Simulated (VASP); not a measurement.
# Sn4HPt4 (Pm) in VASP: single point with PBE

Aim: the single point of Sn4HPt4 with PBE.

Program: VASP 6.6.1. These are calculated values, not measurements. Logs are shortened: lines on timing, memory, paths and dates and some standing lists are left out, and cuts for length are marked.

## Step 1: The cell of the first run

It takes space group Pm (No. 6, monoclinic). Conventional cell: a = 4.185 Å, b = 5.510 Å, c = 7.248 Å, α = 90.00°, β = 90.00°, γ = 90.00°. Within 3.7 Å of Sn (site symmetry m) lie 6 Pt at 2.78 Å and 2 H at 2.87 Å and 6 Sn at 3.66 Å. Within 3.7 Å of Sn (site symmetry m) lie 6 Pt at 2.78 Å and 6 Sn at 3.66 Å. Within 2.8 Å of Sn (site symmetry m) lie 1 H at 2.13 Å and 6 Pt at 2.78 Å. Sn (site symmetry m) has 1 H at 2.13 Å and 6 Pt at 2.78 Å within 2.8 Å. Within 2.8 Å of Pt (site symmetry 1) lie 1 H at 2.12 Å and 2 Pt at 2.76 Å and 6 Sn at 2.78 Å. Pt (site symmetry 1) has 2 Pt at 2.76 Å and 6 Sn at 2.78 Å and 1 H at 3.21 Å within 3.6 Å. Within 2.8 Å of H (site symmetry m) lie 2 Pt at 2.12 Å and 2 Sn at 2.13 Å.

## Step 2: Single point, PBE

Input file INCAR:

```
SYSTEM = Sn4HPt4
  PREC = Accurate
  ENCUT = 520
  EDIFF = 1E-7
  ISMEAR = 0
  SIGMA = 0.1
  LREAL = .False.
  LASPH = .True.
  NELM = 100
  ALGO = Normal
  ISIF = 2
  LWAVE = .False.
  LCHARG = .True.
  GGA = PE
  LELF = .True.
  LVHAR = .True.
  NBANDS = 58
```

Input file KPOINTS:

```
regular mesh
0
Gamma
  6 6 4
  0 0 0
```

Input file POSCAR:

```
Sn4HPt4
1.0
    8.3697374218      0.0000000000      0.0000000000
   -2.0924343555      3.6242026151      0.0000000000
    0.0000000000      0.0000000000      5.5101340908
Sn Pt H
4 4 1
Direct
    0.1666666667      0.6666666667      0.2500000000
    0.6666666667      0.6666666667      0.2500000000
    0.3333333333      0.3333333333      0.7500000000
    0.8333333333      0.3333333333      0.7500000000
    0.0000000000      0.0000000000      0.0000000000
    0.5000000000      0.0000000000      0.0000000000
    0.0000000000      0.0000000000      0.5000000000
    0.5000000000      0.0000000000      0.5000000000
    0.1111111111      0.4444444444      0.7500000000
```

Potentials or basis: VASP PAW PBE potentials, release 64 (Sn_d, Pt, H).

On the command line:

```
cat potpaw_PBE.64/Sn_d/POTCAR potpaw_PBE.64/Pt/POTCAR potpaw_PBE.64/H/POTCAR > POTCAR
mpirun -np 1 vasp_std > vasp.out
```

OUTCAR:

```text
SYSTEM = Sn4HPt4
   PREC = Accurate
   ENCUT = 520
   EDIFF = 1E-7
   ISMEAR = 0
   LREAL = .False.
   LASPH = .True.
   NELM = 100
   ISIF = 2
   GGA = PE

 ion  position               nearest neighbor table
   1  0.167  0.667  0.250-   6 2.78   8 2.78   5 2.78   7 2.78   7 2.78   5 2.78   3 3.66   3 3.66
                             3 3.66   3 3.66   4 3.66   4 3.66
   2  0.667  0.667  0.250-   5 2.78   7 2.78   6 2.78   8 2.78   6 2.78   8 2.78   4 3.66   4 3.66
                             4 3.66   4 3.66   3 3.66   3 3.66
   3  0.333  0.333  0.750-   9 2.13   7 2.78   5 2.78   8 2.78   6 2.78   8 2.78   6 2.78   1 3.66
                             1 3.66   1 3.66   1 3.66   2 3.66   2 3.66
   4  0.833  0.333  0.750-   9 2.13   8 2.78   6 2.78   7 2.78   5 2.78   5 2.78   7 2.78   2 3.66
                             2 3.66   2 3.66   2 3.66   1 3.66   1 3.66
   5  0.000  0.000  0.000-   9 2.12   7 2.76   7 2.76   3 2.78   2 2.78   1 2.78   4 2.78   1 2.78
                             4 2.78
   6  0.500  0.000  0.000-   8 2.76   8 2.76   1 2.78   4 2.78   2 2.78   3 2.78   2 2.78   3 2.78

   7  0.000  0.000  0.500-   9 2.12   5 2.76   5 2.76   3 2.78   2 2.78   1 2.78   4 2.78   1 2.78
                             4 2.78
   8  0.500  0.000  0.500-   6 2.76   6 2.76   1 2.78   4 2.78   2 2.78   3 2.78   2 2.78   3 2.78

   9  0.111  0.444  0.750-   5 2.12   7 2.12   3 2.13   4 2.13

  Warning from LATTYP: Monoclinic adjustment (A1->A3, A2->A1, A3->A2)!
  LATTYP: Found a simple orthorhombic cell.
 ALAT       =     4.1848687109
 B/A-ratio  =     1.3166802764
 C/A-ratio  =     1.7320508076

  Lattice vectors:

 A1 = (  -2.0924343555,   3.6242026151,   0.0000000000)
 A2 = (   0.0000000000,   0.0000000000,   5.5101340908)
 A3 = (   6.2773030663,   3.6242026151,   0.0000000000)

Analysis of symmetry for initial positions (statically):
=====================================================================
 Subroutine PRICEL returns:
 Original cell was already a primitive cell.

 Routine SETGRP: Setting up the symmetry group for a
 simple orthorhombic supercell.

 Subroutine GETGRP returns: Found  2 space group operations
 (whereof  1 operations were pure point group operations)
 out of a pool of  8 trial point group operations.

The static configuration has the point symmetry C_1 .
 The point group associated with its full space group is C_1h.

Analysis of symmetry for dynamics (positions and initial velocities):
=====================================================================
 Subroutine PRICEL returns:
 Original cell was already a primitive cell.

 Routine SETGRP: Setting up the symmetry group for a
 simple orthorhombic supercell.

 Subroutine GETGRP returns: Found  2 space group operations
 (whereof  1 operations were pure point group operations)
 out of a pool of  8 trial point group operations.

The dynamic configuration has the point symmetry C_1 .
 The point group associated with its full space group is C_1h.

 Subroutine INISYM returns: Found  2 space group operations
 (whereof  1 operations are pure point group operations),
 and found     1 'primitive' translations

----------------------------------------------------------------------------------------

                                     Primitive cell

  volume of cell :     167.1423

  direct lattice vectors                    reciprocal lattice vectors
     8.369737422  0.000000000  0.000000000     0.119478061  0.068980691  0.000000000
    -2.092434356  3.624202615  0.000000000     0.000000000  0.275922763  0.000000000
     0.000000000  0.000000000  5.510134091     0.000000000  0.000000000  0.181483787

  length of vectors
     8.369737422  4.184868711  5.510134091     0.137961382  0.275922763  0.181483787

  position of ions in fractional coordinates (direct lattice)
     0.166666667  0.666666667  0.250000000
     0.666666667  0.666666667  0.250000000
     0.333333333  0.333333333  0.750000000
     0.833333333  0.333333333  0.750000000
     0.000000000  0.000000000  0.000000000
     0.500000000  0.000000000  0.000000000
     0.000000000  0.000000000  0.500000000
     0.500000000  0.000000000  0.500000000
     0.111111111  0.444444444  0.750000000

  ion indices of the primitive-cell ions
   primitive index   ion index
                 1           1
                 2           2
                 3           3
                 4           4
                 5           5
                 6           6
                 7           7
                 8           8
                 9           9

----------------------------------------------------------------------------------------

 KPOINTS: regular mesh

Automatic generation of k-mesh.
 Grid dimensions read from file:
 generate k-points for:    6    6    4

 Generating k-lattice:

  Cartesian coordinates                     Fractional coordinates (reciprocal lattice)
     0.019913010  0.011496782  0.000000000     0.166666667  0.000000000  0.000000000
     0.000000000  0.045987127  0.000000000     0.000000000  0.166666667  0.000000000
     0.000000000  0.000000000  0.045370947     0.000000000  0.000000000  0.250000000

  Length of vectors
     0.022993564  0.045987127  0.045370947

  Shift w.r.t. Gamma in fractional coordinates (k-lattice)
     0.000000000  0.000000000  0.000000000

 Subroutine IBZKPT returns following result:
 ===========================================

 Found     60 irreducible k-points:

 Following reciprocal coordinates:
            Coordinates               Weight
  0.000000  0.000000  0.000000      1.000000
  0.166667  0.000000  0.000000      2.000000
  0.333333  0.000000  0.000000      2.000000
  0.500000  0.000000  0.000000      1.000000
  0.000000  0.166667  0.000000      2.000000
 -0.333333  0.166667  0.000000      2.000000
[... 16 lines left out ...]
  0.333333  0.000000  0.250000      4.000000
  0.500000  0.000000  0.250000      2.000000
 [... further k-points ...]
   k-points           NKPTS =     60   k-points in BZ     NKDIM =     60   number of bands    NBANDS=     58
   number of dos      NEDOS =    301   number of ions     NIONS =      9
   total plane-waves  NPLWV =  86016
   dimension x,y,z NGX =    64 NGY =   32 NGZ =   42
   dimension x,y,z NGXF=   128 NGYF=   64 NGZF=   84
   ions per type =               4   4   1
   NGX,Y,Z   is equivalent  to a cutoff of  12.71, 12.71, 12.67 a.u.
   NGXF,Y,Z  is equivalent  to a cutoff of  25.42, 25.42, 25.34 a.u.
 SYSTEM =  Sn4HPt4
   PREC   = accura    normal or accurate (medium, high low for compatibility)
   ISTART =      0    job   : 0-new  1-cont  2-samecut
   ICHARG =      2    charge: 1-file 2-atom 10-const
   ISPIN  =      1    spin polarized calculation?
   LNONCOLLINEAR =      F non collinear calculations
   LSORBIT =      F    spin-orbit coupling
   LASPH  =      T    aspherical Exc in radial PAW
   ENCUT  =  520.0 eV  38.22 Ry    6.18 a.u.  15.56  7.78 10.25*2*pi/ulx,y,z
   NELM   =    100;   NELMIN=  2; NELMDL= -5     # of ELM steps
   EDIFF  = 0.1E-06   stopping-criterion for ELM
   LREAL  =      F    real-space projection
   EDIFFG = 0.1E-05   stopping-criterion for IOM
   NSW    =      0    number of steps for IOM
   IBRION =     -1    ionic relax: 0-MD 1-quasi-New 2-CG
   NFREE  =      0    steps in history (QN), initial steepest desc. (CG)
   ISIF   =      2    stress and relaxation
   ISYM   =      2    0-nonsym 1-usesym 2-fastsym
   POTIM  = 0.5000    time-step for ionic-motion
   TEBEG  =    0.0;   TEEND  =   0.0 temperature during run
   PSTRESS=    0.0 pullay stress
   NELECT =      97.0000    total number of electrons
   NUPDOWN=      -1.0000    fix difference up-down
   EMIN   =  10.00;   EMAX   =-10.00  energy-range for DOS
   EFERMI =   0.00;   METHOD = LEGACY
   ISMEAR =     0;   SIGMA  =   0.10  broadening in eV -4-tet -1-fermi 0-gaus
   EFERMI_NEDOS =   21; number of points for ismear=-14 and -15
   IALGO  =     38    algorithm
   IMIX   =      4    mixing-type and parameters
     AMIX     =   0.40;   BMIX     =  1.00
     AMIX_MAG =   1.60;   BMIX_MAG =  1.00
  volume/ion in A,a.u.               =      18.57       125.33
  Fermi-wavevector in a.u.,A,eV,Ry     =   1.365536  2.580489 25.370640  1.864689
  Thomas-Fermi vector in A             =   2.491756
   LORBIT       =      0    0 simple, 1 ext, 2 COOP (PROOUT), +10 PAW based schemes
   GGA     = PE    functional components
   LHFCALC =     F    Hartree Fock is set to
   AEXX    =    0.0000 exact exchange contribution
   IVDW    =     0    specifies the selected vdW correction
   LEPSILON=     F    determine dielectric tensor
   LRPA    =     F    only Hartree local field effects (RPA)
 non-spin polarized calculation
 Gauss-broadening in eV      SIGMA  =   0.10
  energy-cutoff  :      520.00
  volume of cell :      167.14
 maximum number of plane-waves:      4532
 NGX is ok and might be reduce to    64
   NGX = 31   NGY = 15   NGZ = 21

 number of electron      96.9999990 magnetization

 Free energy of the ion-electron system (eV)
  ---------------------------------------------------
  ext. energy  EPLUGINS =         0.00000000
  ---------------------------------------------------
  free energy    TOTEN  =       -46.04472859 eV

  energy without entropy =      -46.02997970  energy(sigma->0) =      -46.03735414

 E-fermi :   9.4609     XC(G=0): -11.5419

 val. band max:        9.4540184355   @ k =   0.0000   0.1667   0.2500
 cond. band min:       9.4751289549   @ k =  -0.3333   0.1667   0.5000
 fundamental gap:      0.0211105194
 Fermi energy:         9.4609428746

 k-point     1 :       0.0000    0.0000    0.0000
  band No.  band energies     occupation
      1     -12.2430      2.00000
      2     -12.2303      2.00000
      3     -12.2297      2.00000
      4     -12.2178      2.00000
      5     -12.2146      2.00000
      6     -12.2085      2.00000
[... 1453 lines left out ...]
     57      13.6459      0.00000
     58      13.8515      0.00000

 [... further k-points ...]

------------------------ aborting loop because EDIFF is reached ----------------------------------------

  FORCE on cell =-STRESS in cart. coord.  units (eV):
  Direction    XX          YY          ZZ          XY          YZ          ZX
  --------------------------------------------------------------------------------------
  -------------------------------------------------------------------------------------
  Total        5.3682540      1.0004332      0.8623823     -0.1665559      0.0000000      0.0000000
  in kB       51.4585050      9.5898588      8.2665433     -1.5965557      0.0000000      0.0000000
  external PRESSURE =      23.1049690 kB  Pullay stress =       0.0000000 kB

 VOLUME and BASIS-vectors are now :
 -----------------------------------------------------------------------------
  energy-cutoff  :      520.00
  volume of cell :      167.14
      direct lattice vectors                 reciprocal lattice vectors
     8.369737422  0.000000000  0.000000000     0.119478061  0.068980691  0.000000000
    -2.092434356  3.624202615  0.000000000     0.000000000  0.275922763  0.000000000
     0.000000000  0.000000000  5.510134091     0.000000000  0.000000000  0.181483787

 POSITION                                       TOTAL-FORCE (eV/Angst)
 -----------------------------------------------------------------------------------
      0.00000      2.41614      1.37753         0.044851      0.284473      0.000000
      4.18487      2.41614      1.37753        -0.056481     -0.068149      0.000000
      2.09243      1.20807      4.13260         1.045006      0.222222      0.000000
      6.27730      1.20807      4.13260        -1.053969      0.099750      0.000000
      0.00000      0.00000      0.00000        -0.017340      0.339114      0.010940
      4.18487      0.00000      0.00000         0.029191     -0.017153      0.052529
      0.00000      0.00000      2.75507        -0.017340      0.339114     -0.010940
      4.18487      0.00000      2.75507         0.029191     -0.017153     -0.052529
     -0.00000      1.61076      4.13260        -0.003109     -1.182217      0.000000
 -----------------------------------------------------------------------------------
    total drift:                                0.000032      0.000079     -0.000000

  FREE ENERGIE OF THE ION-ELECTRON SYSTEM (eV)
  ---------------------------------------------------
  free  energy   TOTEN  =       -46.0447285917 eV

  energy  without entropy=      -46.0299796975  energy(sigma->0) =      -46.03735414
```

It took 7.1 min on 1 thread of Intel Xeon Platinum 8488C (Sapphire Rapids), shared host; peak memory 0.59 GiB.

What came out:

- Free energy: -46.0447 eV
- Pressure: 2.3 GPa
- Largest force: 1.182 eV/Å

Forces on the atoms (eV/Å):
```
Sn   0.045  0.284  0.000
Sn  -0.056 -0.068  0.000
Sn   1.045  0.222  0.000
Sn  -1.054  0.100  0.000
Pt  -0.017  0.339  0.011
Pt   0.029 -0.017  0.053
Pt  -0.017  0.339 -0.011
Pt   0.029 -0.017 -0.053
H   -0.003 -1.182  0.000
```

Levels at points of the mesh, in eV from the Fermi level:
```
           k point  band 46  band 47  band 48  band 49  band 50  band 51
(0.00, 0.00, 0.00)    -1.82    -1.65     0.54     1.01     1.25     1.44
(0.50, 0.00, 0.00)    -1.69    -0.57     0.07     0.44     0.58     1.18
(0.00, 0.50, 0.00)    -1.91    -1.85    -1.74    -1.68    -1.61     0.48
(0.50, 0.50, 0.00)    -1.87    -1.60    -1.53    -0.34    -0.21     0.47
(0.00, 0.00, 0.50)    -2.59     0.36     0.72     0.72     1.44     2.09
(0.50, 0.00, 0.50)    -0.20    -0.12    -0.06     0.98     2.12     2.20
(0.00, 0.50, 0.50)    -2.67    -2.54    -2.54     0.52     1.25     1.44
(0.50, 0.50, 0.50)    -1.79    -1.62    -1.59    -0.73    -0.40    -0.39
```

Caveat: spin-orbit coupling is left out, which moves the levels of the heavy elements; forces of over 1 eV/Å act on the atoms, so gaps and moduli don't describe the material at rest.
